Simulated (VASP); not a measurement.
# CaCrF5 (C2/c) in VASP: single point with PBEsol

Aim: the single point of CaCrF5 with PBEsol.

All numbers are computed with VASP 6.6.1; they aren't measurements. Logs are shortened: lines on timing, memory, paths and dates and some standing lists are left out, and cuts for length are marked.

## (1) The cell of the first run

Symmetry: C2/c, No. 15, monoclinic system. The conventional cell has a = 9.062 Å, b = 6.513 Å, c = 7.581 Å, α = 90.00°, β = 115.85°, γ = 90.00°. Within 2.5 Å of Cr (site symmetry -1) lie 6 F at 1.86 to 1.95 Å. Within 2.5 Å of F (site symmetry 1) lie 1 Cr at 1.86 Å and 1 Ca at 2.23 Å. Within 2.9 Å of F (site symmetry 1) lie 1 Cr at 1.93 Å and 2 Ca at 2.31 to 2.41 Å and 5 F at 2.59 to 2.89 Å. F (site symmetry 2) has 2 Cr at 1.95 Å and 1 Ca at 2.51 Å and 8 F at 2.59 to 2.89 Å within 2.9 Å. Within 2.9 Å of Ca (site symmetry 2) lie 7 F at 2.23 to 2.51 Å.

## (2) Single point, PBEsol

INCAR

```
SYSTEM = CaCrF5
ALGO     = Normal         ! electronic algorithm
EDIFF    = 1E-6           ! SCF threshold, eV
ENCUT    = 520            ! plane-wave cutoff, eV
GGA      = PS             ! functional
ISIF     = 2              ! what is computed and relaxed
ISMEAR   = -1             ! smearing method
LASPH    = .TRUE.         ! aspherical terms in the spheres
LCHARG   = .FALSE.        ! write CHGCAR
LREAL    = .FALSE.        ! projectors in reciprocal space
LWAVE    = .FALSE.        ! write WAVECAR
NBANDS   = 70             ! bands
NELM     = 100            ! most SCF steps
PREC     = Accurate       ! precision mode
SIGMA    = 0.1            ! smearing width, eV
```

KPOINTS

```
k-points
0
G
  5 5 4
  0 0 0
```

POSCAR

```
CaCrF5
1.0
    4.5310330000      3.2565070000      0.0000000000
    4.5310330000     -3.2565070000      0.0000000000
    3.3053240000      0.0000000000     -6.8222010000
Cr F Ca
2 10 2
Direct
    0.0000000000      0.0000000000      0.0000000000
    0.0000000000      0.0000000000      0.5000000000
    0.7497000000      0.7957000000      0.1174000000
    0.2043000000      0.2503000000      0.3826000000
    0.2503000000      0.2043000000      0.8826000000
    0.7957000000      0.7497000000      0.6174000000
    0.7163000000      0.3031000000      0.0291000000
    0.6969000000      0.2837000000      0.4709000000
    0.2837000000      0.6969000000      0.9709000000
    0.3031000000      0.7163000000      0.5291000000
    0.9279000000      0.0721000000      0.7500000000
    0.0721000000      0.9279000000      0.2500000000
    0.5426000000      0.4574000000      0.7500000000
    0.4574000000      0.5426000000      0.2500000000
```

Potentials or basis: VASP PAW PBE potentials, release 64 (Cr_pv, F, Ca_sv).

Command:

```bash
> cat potpaw_PBE.64/Cr_pv/POTCAR potpaw_PBE.64/F/POTCAR potpaw_PBE.64/Ca_sv/POTCAR > POTCAR
> mpirun -np 1 vasp_std > vasp.out
```

OUTCAR:

```text
SYSTEM = CaCrF5
   EDIFF = 1E-6
   ENCUT = 520
   GGA = PS
   ISIF = 2
   ISMEAR = -1
   LASPH = .TRUE.
   LREAL = .FALSE.
   NELM = 100
   PREC = Accurate

 ion  position               nearest neighbor table
   1  0.000  0.000  0.000-   3 1.86   5 1.86   7 1.93   9 1.93  11 1.95  12 1.95
   2  0.000  0.000  0.500-   4 1.86   6 1.86   8 1.93  10 1.93  11 1.95  12 1.95
   3  0.750  0.796  0.117-   1 1.86  14 2.23
   4  0.204  0.250  0.383-   2 1.86  14 2.23
   5  0.250  0.204  0.883-   1 1.86  13 2.23
   6  0.796  0.750  0.617-   2 1.86  13 2.23
   7  0.716  0.303  0.029-   1 1.93  14 2.31  13 2.41
   8  0.697  0.284  0.471-   2 1.93  14 2.31  13 2.41
   9  0.284  0.697  0.971-   1 1.93  13 2.31  14 2.41
  10  0.303  0.716  0.529-   2 1.93  13 2.31  14 2.41
  11  0.928  0.072  0.750-   1 1.95   2 1.95  13 2.51
  12  0.072  0.928  0.250-   1 1.95   2 1.95  14 2.51
  13  0.543  0.457  0.750-   5 2.23   6 2.23   9 2.31  10 2.31   7 2.41   8 2.41  11 2.51
  14  0.457  0.543  0.250-   3 2.23   4 2.23   7 2.31   8 2.31   9 2.41  10 2.41  12 2.51

  LATTYP: Found a base centered monoclinic cell.
 ALAT       =     9.0620660000
 B/A-ratio  =     0.7187118258
 C/A-ratio  =     0.8365353225
 COS(beta)  =    -0.4360161066

  Lattice vectors:

 A1 = (  -4.5310330000,  -3.2565070000,   0.0000000000)
 A2 = (  -4.5310330000,   3.2565070000,   0.0000000000)
 A3 = (   3.3053240000,   0.0000000000,  -6.8222010000)

Analysis of symmetry for initial positions (statically):
=====================================================================
 Subroutine PRICEL returns:
 Original cell was already a primitive cell.

 Routine SETGRP: Setting up the symmetry group for a
 base centered monoclinic supercell.

 Subroutine GETGRP returns: Found  4 space group operations
 (whereof  2 operations were pure point group operations)
 out of a pool of  4 trial point group operations.

The static configuration has the point symmetry S_2 .
 The point group associated with its full space group is C_2h.

Analysis of symmetry for dynamics (positions and initial velocities):
=====================================================================
 Subroutine PRICEL returns:
 Original cell was already a primitive cell.

 Routine SETGRP: Setting up the symmetry group for a
 base centered monoclinic supercell.

 Subroutine GETGRP returns: Found  4 space group operations
 (whereof  2 operations were pure point group operations)
 out of a pool of  4 trial point group operations.
[... 140 lines left out ...]
   EFERMI =   0.00;   METHOD = LEGACY
   ISMEAR =    -1;   SIGMA  =   0.10  broadening in eV -4-tet -1-fermi 0-gaus
   EFERMI_NEDOS =   21; number of points for ismear=-14 and -15
   IALGO  =     38    algorithm
   IMIX   =      4    mixing-type and parameters
     AMIX     =   0.40;   BMIX     =  1.00
     AMIX_MAG =   1.60;   BMIX_MAG =  1.00
  volume/ion in A,a.u.               =      14.38        97.04
  Fermi-wavevector in a.u.,A,eV,Ry     =   1.354384  2.559415 24.957935  1.834356
  Thomas-Fermi vector in A             =   2.481560
   LORBIT       =      0    0 simple, 1 ext, 2 COOP (PROOUT), +10 PAW based schemes
   GGA     = PS    functional components
   LHFCALC =     F    Hartree Fock is set to
   AEXX    =    0.0000 exact exchange contribution
   IVDW    =     0    specifies the selected vdW correction
   LEPSILON=     F    determine dielectric tensor
   LRPA    =     F    only Hartree local field effects (RPA)
 non-spin polarized calculation
  energy-cutoff  :      520.00
  volume of cell :      201.33
 maximum number of plane-waves:      5446
 NGX is ok and might be reduce to    42
   NGX = 21   NGY = 21   NGZ = 29

 number of electron     113.9999963 magnetization

 Free energy of the ion-electron system (eV)
  ---------------------------------------------------
  ext. energy  EPLUGINS =         0.00000000
  ---------------------------------------------------
  free energy    TOTEN  =       -85.45369131 eV

  energy without entropy =      -84.78457844  energy(sigma->0) =      -85.11913487

 E-fermi :   2.0240     XC(G=0):  -9.1855

 val. band max:        2.0230995414   @ k =   0.4000  -0.0000   0.2500
 cond. band min:       2.0256925738   @ k =   0.2000   0.0000   0.0000
 fundamental gap:      0.0025930324
 Fermi energy:         2.0239600698

 k-point     1 :       0.0000    0.0000    0.0000
  band No.  band energies     occupation
      1     -42.1888      2.00000
      2     -42.1882      2.00000
      3     -41.9323      2.00000
      4     -41.9278      2.00000
      5     -41.8372      2.00000
      6     -41.8145      2.00000
[... 1717 lines left out ...]
     68       7.0227      0.00000
     69       7.1655      0.00000

 [... further k-points ...]

 [bands above 69 left out]

------------------------ aborting loop because EDIFF is reached ----------------------------------------

  FORCE on cell =-STRESS in cart. coord.  units (eV):
  Direction    XX          YY          ZZ          XY          YZ          ZX
  --------------------------------------------------------------------------------------
  -------------------------------------------------------------------------------------
  Total       -3.3681398     -3.8118485     -4.0172864      0.0000000      0.0000000      1.1479609
  in kB      -26.8038357    -30.3348927    -31.9697790      0.0000000      0.0000000      9.1355342
  external PRESSURE =     -29.7028358 kB  Pullay stress =       0.0000000 kB

 VOLUME and BASIS-vectors are now :
 -----------------------------------------------------------------------------
  energy-cutoff  :      520.00
  volume of cell :      201.33
      direct lattice vectors                 reciprocal lattice vectors
     4.531033000  3.256507000  0.000000000     0.110350112  0.153538746  0.053464106
     4.531033000 -3.256507000  0.000000000     0.110350112 -0.153538746  0.053464106
     3.305324000  0.000000000 -6.822201000     0.000000000  0.000000000 -0.146580261

 POSITION                                       TOTAL-FORCE (eV/Angst)
 -----------------------------------------------------------------------------------
      0.00000      0.00000      0.00000         0.000000      0.000000      0.000000
      1.65266      0.00000     -3.41110         0.000000      0.000000      0.000000
      7.39030     -0.14980     -0.80093         0.033995      0.067539     -0.007633
      3.32442     -0.14980     -2.61017        -0.033995      0.067539      0.007633
      4.97709      0.14980     -6.02127        -0.033995     -0.067539      0.007633
      9.04297      0.14980     -4.21203         0.033995     -0.067539     -0.007633
      4.71512      1.34559     -0.19853         0.025912      0.067281      0.052703
      5.99961      1.34559     -3.21257        -0.025912      0.067281     -0.052703
      7.65227     -1.34559     -6.62367        -0.025912     -0.067281     -0.052703
      6.36778     -1.34559     -3.60963         0.025912     -0.067281      0.052703
      7.01003      2.78692     -5.11665        -0.000000      0.178256     -0.000000
      5.35736     -2.78692     -1.70555         0.000000     -0.178256      0.000000
      7.01003      0.27745     -5.11665         0.000000      0.040070     -0.000000
      5.35736     -0.27745     -1.70555         0.000000     -0.040070      0.000000
 -----------------------------------------------------------------------------------
    total drift:                                0.000000     -0.000000     -0.000000

  FREE ENERGIE OF THE ION-ELECTRON SYSTEM (eV)
  ---------------------------------------------------
  free  energy   TOTEN  =       -85.4536913077 eV

  energy  without entropy=      -84.7845784389  energy(sigma->0) =      -85.11913487
```

OSZICAR:

```text
N       E                     dE             d eps       ncg     rms          rms(c)
DAV:   1     0.139653621036E+04    0.13965E+04   -0.62545E+04  4636   0.167E+03
DAV:   2     0.411782120603E+02   -0.13554E+04   -0.13072E+04  5514   0.488E+02
DAV:   3    -0.932611310610E+02   -0.13444E+03   -0.13330E+03  5442   0.165E+02
DAV:   4    -0.970046396184E+02   -0.37435E+01   -0.36537E+01  6544   0.265E+01
DAV:   5    -0.971908011535E+02   -0.18616E+00   -0.18444E+00  7746   0.418E+00    0.324E+01
DAV:   6    -0.866747611428E+02    0.10516E+02   -0.93360E+01  6568   0.497E+01    0.169E+01
DAV:   7    -0.855843244020E+02    0.10904E+01   -0.16284E+01  5680   0.307E+01    0.130E+01
DAV:   8    -0.854698342904E+02    0.11449E+00   -0.18516E+00  6002   0.715E+00    0.444E+00
DAV:   9    -0.854713815905E+02   -0.15473E-02   -0.41957E-01  5846   0.270E+00    0.149E+00
DAV:  10    -0.854510921192E+02    0.20289E-01   -0.11414E-01  5588   0.181E+00    0.739E-01
DAV:  11    -0.854510120207E+02    0.80098E-04   -0.15999E-02  6694   0.465E-01    0.250E-01
DAV:  12    -0.854525989731E+02   -0.15870E-02   -0.23784E-03  5900   0.210E-01    0.176E-01
DAV:  13    -0.854535042183E+02   -0.90525E-03   -0.11362E-03  5474   0.154E-01    0.638E-02
DAV:  14    -0.854536353118E+02   -0.13109E-03   -0.20595E-04  6258   0.690E-02    0.348E-02
DAV:  15    -0.854536790458E+02   -0.43734E-04   -0.81945E-05  5580   0.479E-02    0.273E-02
DAV:  16    -0.854536866235E+02   -0.75777E-05   -0.12623E-05  5192   0.165E-02    0.123E-02
DAV:  17    -0.854536906315E+02   -0.40080E-05   -0.96576E-06  5048   0.166E-02    0.617E-03
DAV:  18    -0.854536913077E+02   -0.67623E-06   -0.18268E-06  3104   0.662E-03
   1 F= -.85453691E+02 E0= -.85119135E+02  d E =-.669113E+00
```

Run time: 12 min. Hardware: 1 thread of Intel Xeon 8481C, shared host; peak memory 0.54 GiB.

What came out:

```
Free energy            : -85.4537 eV
Pressure               : -3.0 GPa
Largest force          : 0.178 eV/Å
Band gap on the k mesh : zero (bands 57 and 58 overlap by 0.06 eV)
```

Forces in eV/Å, atoms in the order of the input:
```
Cr   0.000  0.000  0.000
Cr   0.000  0.000  0.000
F    0.034  0.068 -0.008
F   -0.034  0.068  0.008
F   -0.034 -0.068  0.008
F    0.034 -0.068 -0.008
F    0.026  0.067  0.053
F   -0.026  0.067 -0.053
F   -0.026 -0.067 -0.053
F    0.026 -0.067  0.053
F    0.000  0.178  0.000
F    0.000 -0.178  0.000
Ca   0.000  0.040  0.000
Ca   0.000 -0.040  0.000
```

Stress tensor (GPa, compression positive):
```
-2.68  0.00  0.91
 0.00 -3.03  0.00
 0.91  0.00 -3.20
```

Caveat: the PAW data sets were made with another functional, which shifts forces and pressure a little; the run has no spin polarisation; semilocal functionals often make such compounds metallic where correlation or magnetic order opens a gap, which also shifts bond lengths. Spin polarisation is off, so any magnetic state and its effect on volume and gap are missing.
